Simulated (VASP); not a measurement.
**SbAs: equation of state with PBE**

SbAs:

```xyz
2
Lattice="2.0327 1.1736 3.7166 -2.0327 1.1736 3.7166 0.0000 -2.3472 3.7166" Properties=species:S:1:pos:R:3 pbc="T T T"
Sb    0.0000    0.0000    8.5954
As    0.0000    0.0000    2.5544
```

The cell is a database's computed one.

```json
{"Program": "VASP 6.6.1", "Task": "equation of state", "Functional": "PBE", "Potentials or basis": "VASP PAW PBE potentials, release 64 (Sb, As)", "Cutoff": "520 eV", "k mesh": "8 × 8 × 8", "Occupations": "fermi-dirac, width 0.05 eV", "Spin": "no spin polarisation"}
```

The equilibrium volume is 27.14 Å³/atom, the bulk modulus at fixed shape and positions is 59 GPa and the pressure derivative of the bulk modulus is 4.3.

Energy against volume, from the lowest point:
```tsv
volume (Å³/atom)	energy (meV/atom)
25.003	35.94
25.535	19.54
26.067	8.42
26.599	2.06
27.131	0.00
27.663	1.80
28.194	7.07
```

All runs of the series together: 4.1 min on 1 thread of Intel(R) Xeon(R) Platinum 8488C (Sapphire Rapids), with other jobs on the host.

Caveat: the cell was scaled at fixed shape and fractional positions, which overstates the stiffness of a crystal with free parameters, most of all of layers and chains. Spin-orbit coupling is left out, which matters for the levels of Sb.
